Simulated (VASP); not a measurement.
# ZrPbO3 (Pm-3m) in VASP: single point with PBEsol

Aim: the single point of ZrPbO3 with PBEsol.

Program: VASP 6.6.1. These are calculated values, not measurements. Logs are shortened: lines on timing, memory, paths and dates and some standing lists are left out, and cuts for length are marked.

### 1 The cell of the first run

Symmetry: Pm-3m, No. 221, cubic system. Conventional cell: a = 4.264 Å, b = 4.264 Å, c = 4.264 Å, α = 90.00°, β = 90.00°, γ = 90.00°. Zr (site symmetry m-3m) has 6 O at 2.13 Å within 2.8 Å. Within 4.0 Å of Pb (site symmetry m-3m) lie 12 O at 3.02 Å and 8 Zr at 3.69 Å. O (site symmetry 4/mmm) has 2 Zr at 2.13 Å within 2.8 Å.

### 2 Single point, PBEsol

The input, INCAR:

```
SYSTEM = ZrPbO3
ALGO = Normal
EDIFF = 1E-6
ENCUT = 600
GGA = PS
GGA_COMPAT = .FALSE.
ISIF = 2
ISMEAR = 0
LASPH = .TRUE.
LCHARG = .TRUE.
LELF = .TRUE.
LREAL = .FALSE.
LVHAR = .TRUE.
LWAVE = .FALSE.
NBANDS = 30
NELM = 120
PREC = Accurate
SIGMA = 0.01
```

The input, KPOINTS:

```
k-points
0
G
  4 4 4
  0 0 0
```

The input, POSCAR:

```
ZrPbO3
1.0
    4.2643200490      0.0000000000      0.0000000000
    0.0000000000      4.2643200490      0.0000000000
    0.0000000000      0.0000000000      4.2643200490
Zr Pb O
1 1 3
Direct
    0.0000000000      0.0000000000      0.0000000000
    0.5000000000      0.5000000000      0.5000000000
    0.5000000000      0.0000000000      0.0000000000
    0.0000000000      0.0000000000      0.5000000000
    0.0000000000      0.5000000000      0.0000000000
```

Potentials or basis: VASP PAW PBE potentials, release 64 (Zr_sv, Pb_d, O).

Launch:

```sh
$ cat potpaw_PBE.64/Zr_sv/POTCAR potpaw_PBE.64/Pb_d/POTCAR potpaw_PBE.64/O/POTCAR > POTCAR
$ mpirun -np 1 vasp_std > vasp.out
```

OUTCAR:

```text
SYSTEM = ZrPbO3
   EDIFF = 1E-6
   ENCUT = 600
   GGA = PS
   ISIF = 2
   ISMEAR = 0
   LASPH = .TRUE.
   LREAL = .FALSE.
   NELM = 120
   PREC = Accurate

 ion  position               nearest neighbor table
   1  0.000  0.000  0.000-   3 2.13   4 2.13   5 2.13   4 2.13   5 2.13   3 2.13   2 3.69   2 3.69
                             2 3.69   2 3.69   2 3.69   2 3.69   2 3.69   2 3.69
   2  0.500  0.500  0.500-   3 3.02   4 3.02   5 3.02   3 3.02   5 3.02   3 3.02   4 3.02   3 3.02
                             4 3.02   5 3.02   5 3.02   4 3.02   1 3.69   1 3.69   1 3.69   1 3.69
   3  0.500  0.000  0.000-   1 2.13   1 2.13   2 3.02   2 3.02   2 3.02   2 3.02
   4  0.000  0.000  0.500-   1 2.13   1 2.13   2 3.02   2 3.02   2 3.02   2 3.02
   5  0.000  0.500  0.000-   1 2.13   1 2.13   2 3.02   2 3.02   2 3.02   2 3.02

  LATTYP: Found a simple cubic cell.
 ALAT       =     4.2643200490

  Lattice vectors:

 A1 = (   4.2643200490,   0.0000000000,   0.0000000000)
 A2 = (   0.0000000000,   4.2643200490,   0.0000000000)
 A3 = (   0.0000000000,   0.0000000000,   4.2643200490)

Analysis of symmetry for initial positions (statically):
=====================================================================
 Subroutine PRICEL returns:
 Original cell was already a primitive cell.

 Routine SETGRP: Setting up the symmetry group for a
 simple cubic supercell.

 Subroutine GETGRP returns: Found 48 space group operations
 (whereof 48 operations were pure point group operations)
 out of a pool of 48 trial point group operations.

The static configuration has the point symmetry O_h .

Analysis of symmetry for dynamics (positions and initial velocities):
=====================================================================
 Subroutine PRICEL returns:
 Original cell was already a primitive cell.

 Routine SETGRP: Setting up the symmetry group for a
 simple cubic supercell.

 Subroutine GETGRP returns: Found 48 space group operations
 (whereof 48 operations were pure point group operations)
 out of a pool of 48 trial point group operations.

The dynamic configuration has the point symmetry O_h .

 Subroutine INISYM returns: Found 48 space group operations
 (whereof 48 operations are pure point group operations),
 and found     1 'primitive' translations

----------------------------------------------------------------------------------------

                                     Primitive cell

  volume of cell :      77.5442
[... 74 lines left out ...]
   ISPIN  =      1    spin polarized calculation?
   LNONCOLLINEAR =      F non collinear calculations
   LSORBIT =      F    spin-orbit coupling
   LASPH  =      T    aspherical Exc in radial PAW
   ENCUT  =  600.0 eV  44.10 Ry    6.64 a.u.   8.52  8.52  8.52*2*pi/ulx,y,z
   NELM   =    120;   NELMIN=  2; NELMDL= -5     # of ELM steps
   EDIFF  = 0.1E-05   stopping-criterion for ELM
   LREAL  =      F    real-space projection
[... 7 lines left out ...]
   TEBEG  =    0.0;   TEEND  =   0.0 temperature during run
   PSTRESS=    0.0 pullay stress
   NELECT =      44.0000    total number of electrons
   NUPDOWN=      -1.0000    fix difference up-down
   EMIN   =  10.00;   EMAX   =-10.00  energy-range for DOS
   EFERMI =   0.00;   METHOD = LEGACY
   ISMEAR =     0;   SIGMA  =   0.01  broadening in eV -4-tet -1-fermi 0-gaus
   EFERMI_NEDOS =   21; number of points for ismear=-14 and -15
   IALGO  =     38    algorithm
   IMIX   =      4    mixing-type and parameters
     AMIX     =   0.40;   BMIX     =  1.00
     AMIX_MAG =   1.60;   BMIX_MAG =  1.00
  volume/ion in A,a.u.               =      15.51       104.66
  Fermi-wavevector in a.u.,A,eV,Ry     =   1.355322  2.561188 24.992523  1.836899
  Thomas-Fermi vector in A             =   2.482420
   LORBIT       =      0    0 simple, 1 ext, 2 COOP (PROOUT), +10 PAW based schemes
   GGA     = PS    functional components
   LHFCALC =     F    Hartree Fock is set to
   AEXX    =    0.0000 exact exchange contribution
   IVDW    =     0    specifies the selected vdW correction
   LEPSILON=     F    determine dielectric tensor
   LRPA    =     F    only Hartree local field effects (RPA)
 non-spin polarized calculation
 Gauss-broadening in eV      SIGMA  =   0.01
  energy-cutoff  :      600.00
  volume of cell :       77.54
 maximum number of plane-waves:      2624
 NGX is ok and might be reduce to    36
   NGX = 17   NGY = 17   NGZ = 17

 number of electron      44.0000022 magnetization

 Free energy of the ion-electron system (eV)
  ---------------------------------------------------
  ext. energy  EPLUGINS =         0.00000000
  ---------------------------------------------------
  free energy    TOTEN  =       -40.83217018 eV

  energy without entropy =      -40.83217018  energy(sigma->0) =      -40.83217018

 E-fermi :   4.6611     XC(G=0): -10.8284

 val. band max:        4.5971643379   @ k =   0.5000   0.5000   0.0000
 cond. band min:       6.6709926919   @ k =   0.5000   0.0000   0.0000
 fundamental gap:      2.0738283540
 Fermi energy:         4.6611337739

 k-point     1 :       0.0000    0.0000    0.0000
  band No.  band energies     occupation
      1     -42.6949      2.00000
      2     -20.8171      2.00000
      3     -20.8171      2.00000
      4     -20.8171      2.00000
      5     -11.8703      2.00000
      6     -11.6047      2.00000
[... 319 lines left out ...]
     29      14.4316      0.00000
     30      14.4316      0.00000

------------------------ aborting loop because EDIFF is reached ----------------------------------------

  FORCE on cell =-STRESS in cart. coord.  units (eV):
  Direction    XX          YY          ZZ          XY          YZ          ZX
  --------------------------------------------------------------------------------------
  -------------------------------------------------------------------------------------
  Total       -5.9089580     -5.9089580     -5.9089580     -0.0000000     -0.0000000     -0.0000000
  in kB     -122.0877558   -122.0877558   -122.0877558     -0.0000000     -0.0000000     -0.0000000
  external PRESSURE =    -122.0877558 kB  Pullay stress =       0.0000000 kB

 VOLUME and BASIS-vectors are now :
 -----------------------------------------------------------------------------
  energy-cutoff  :      600.00
  volume of cell :       77.54
      direct lattice vectors                 reciprocal lattice vectors
     4.264320049  0.000000000  0.000000000     0.234503974  0.000000000  0.000000000
     0.000000000  4.264320049  0.000000000     0.000000000  0.234503974  0.000000000
     0.000000000  0.000000000  4.264320049     0.000000000  0.000000000  0.234503974

 POSITION                                       TOTAL-FORCE (eV/Angst)
 -----------------------------------------------------------------------------------
      0.00000      0.00000      0.00000         0.000000      0.000000      0.000000
      2.13216      2.13216      2.13216         0.000000      0.000000      0.000000
      2.13216      0.00000      0.00000         0.000000      0.000000      0.000000
      0.00000      0.00000      2.13216         0.000000      0.000000      0.000000
      0.00000      2.13216      0.00000         0.000000      0.000000      0.000000
 -----------------------------------------------------------------------------------
    total drift:                                0.000000      0.000000     -0.000000

  FREE ENERGIE OF THE ION-ELECTRON SYSTEM (eV)
  ---------------------------------------------------
  free  energy   TOTEN  =       -40.8321701835 eV

  energy  without entropy=      -40.8321701835  energy(sigma->0) =      -40.83217018
```

OSZICAR:

```text
N       E                     dE             d eps       ncg     rms          rms(c)
DAV:   1     0.553292563228E+03    0.55329E+03   -0.24601E+04   600   0.182E+03
DAV:   2     0.196748980407E+02   -0.53362E+03   -0.50167E+03   656   0.498E+02
DAV:   3    -0.449121419999E+02   -0.64587E+02   -0.62852E+02   746   0.176E+02
DAV:   4    -0.487997368979E+02   -0.38876E+01   -0.38769E+01   984   0.382E+01
DAV:   5    -0.488875578747E+02   -0.87821E-01   -0.87609E-01   798   0.496E+00    0.260E+01
DAV:   6    -0.412886913121E+02    0.75989E+01   -0.38064E+01   790   0.382E+01    0.103E+01
DAV:   7    -0.409471784093E+02    0.34151E+00   -0.32710E+00   780   0.112E+01    0.817E+00
DAV:   8    -0.408632419774E+02    0.83936E-01   -0.80668E-01   810   0.884E+00    0.421E+00
DAV:   9    -0.408317356515E+02    0.31506E-01   -0.13689E-01   844   0.283E+00    0.486E-01
DAV:  10    -0.408344330350E+02   -0.26974E-02   -0.20850E-02   750   0.142E+00    0.103E+00
DAV:  11    -0.408321197936E+02    0.23132E-02   -0.72972E-03   728   0.973E-01    0.358E-02
DAV:  12    -0.408321671258E+02   -0.47332E-04   -0.28897E-04   884   0.126E-01    0.394E-02
DAV:  13    -0.408321704968E+02   -0.33710E-05   -0.22746E-05   834   0.460E-02    0.477E-03
DAV:  14    -0.408321701835E+02    0.31335E-06   -0.21444E-06   698   0.917E-03
   1 F= -.40832170E+02 E0= -.40832170E+02  d E =-.447364E-21
```

stdout:

```text
POSCAR found type information on POSCAR ZrPbO
 POSCAR found :  3 types and       5 ions
 scaLAPACK will be used
 -----------------------------------------------------------------------------
|                                                                             |
|                                                                             |
|     You enforced a specific xc type in the INCAR file but a different       |
|     I HOPE YOU KNOW WHAT YOU ARE DOING!                                     |
|                                                                             |
 -----------------------------------------------------------------------------

 LDA part: xc-table for (Slater+PW92), standard interpolation
 POSCAR, INCAR and KPOINTS ok, starting setup
 FFT: planning ... GRIDC
 FFT: planning ... GRID_SOFT
 FFT: planning ... GRID
 WAVECAR not read
 entering main loop
```

Run time: 29 s. Hardware: 1 thread of Intel Xeon 8481C, shared host; peak memory 0.21 GiB.

What came out:

| Item | Value |
| --- | --- |
| Free energy | -40.8322 eV |
| Pressure | -12.2 GPa |
| Band gap on the k mesh | 2.07 eV (least direct gap 2.30 eV) |

Caveat: the cell stands under tension; the PAW data sets were made with another functional, which shifts forces and pressure a little; spin-orbit coupling is left out, which moves the levels of the heavy elements.
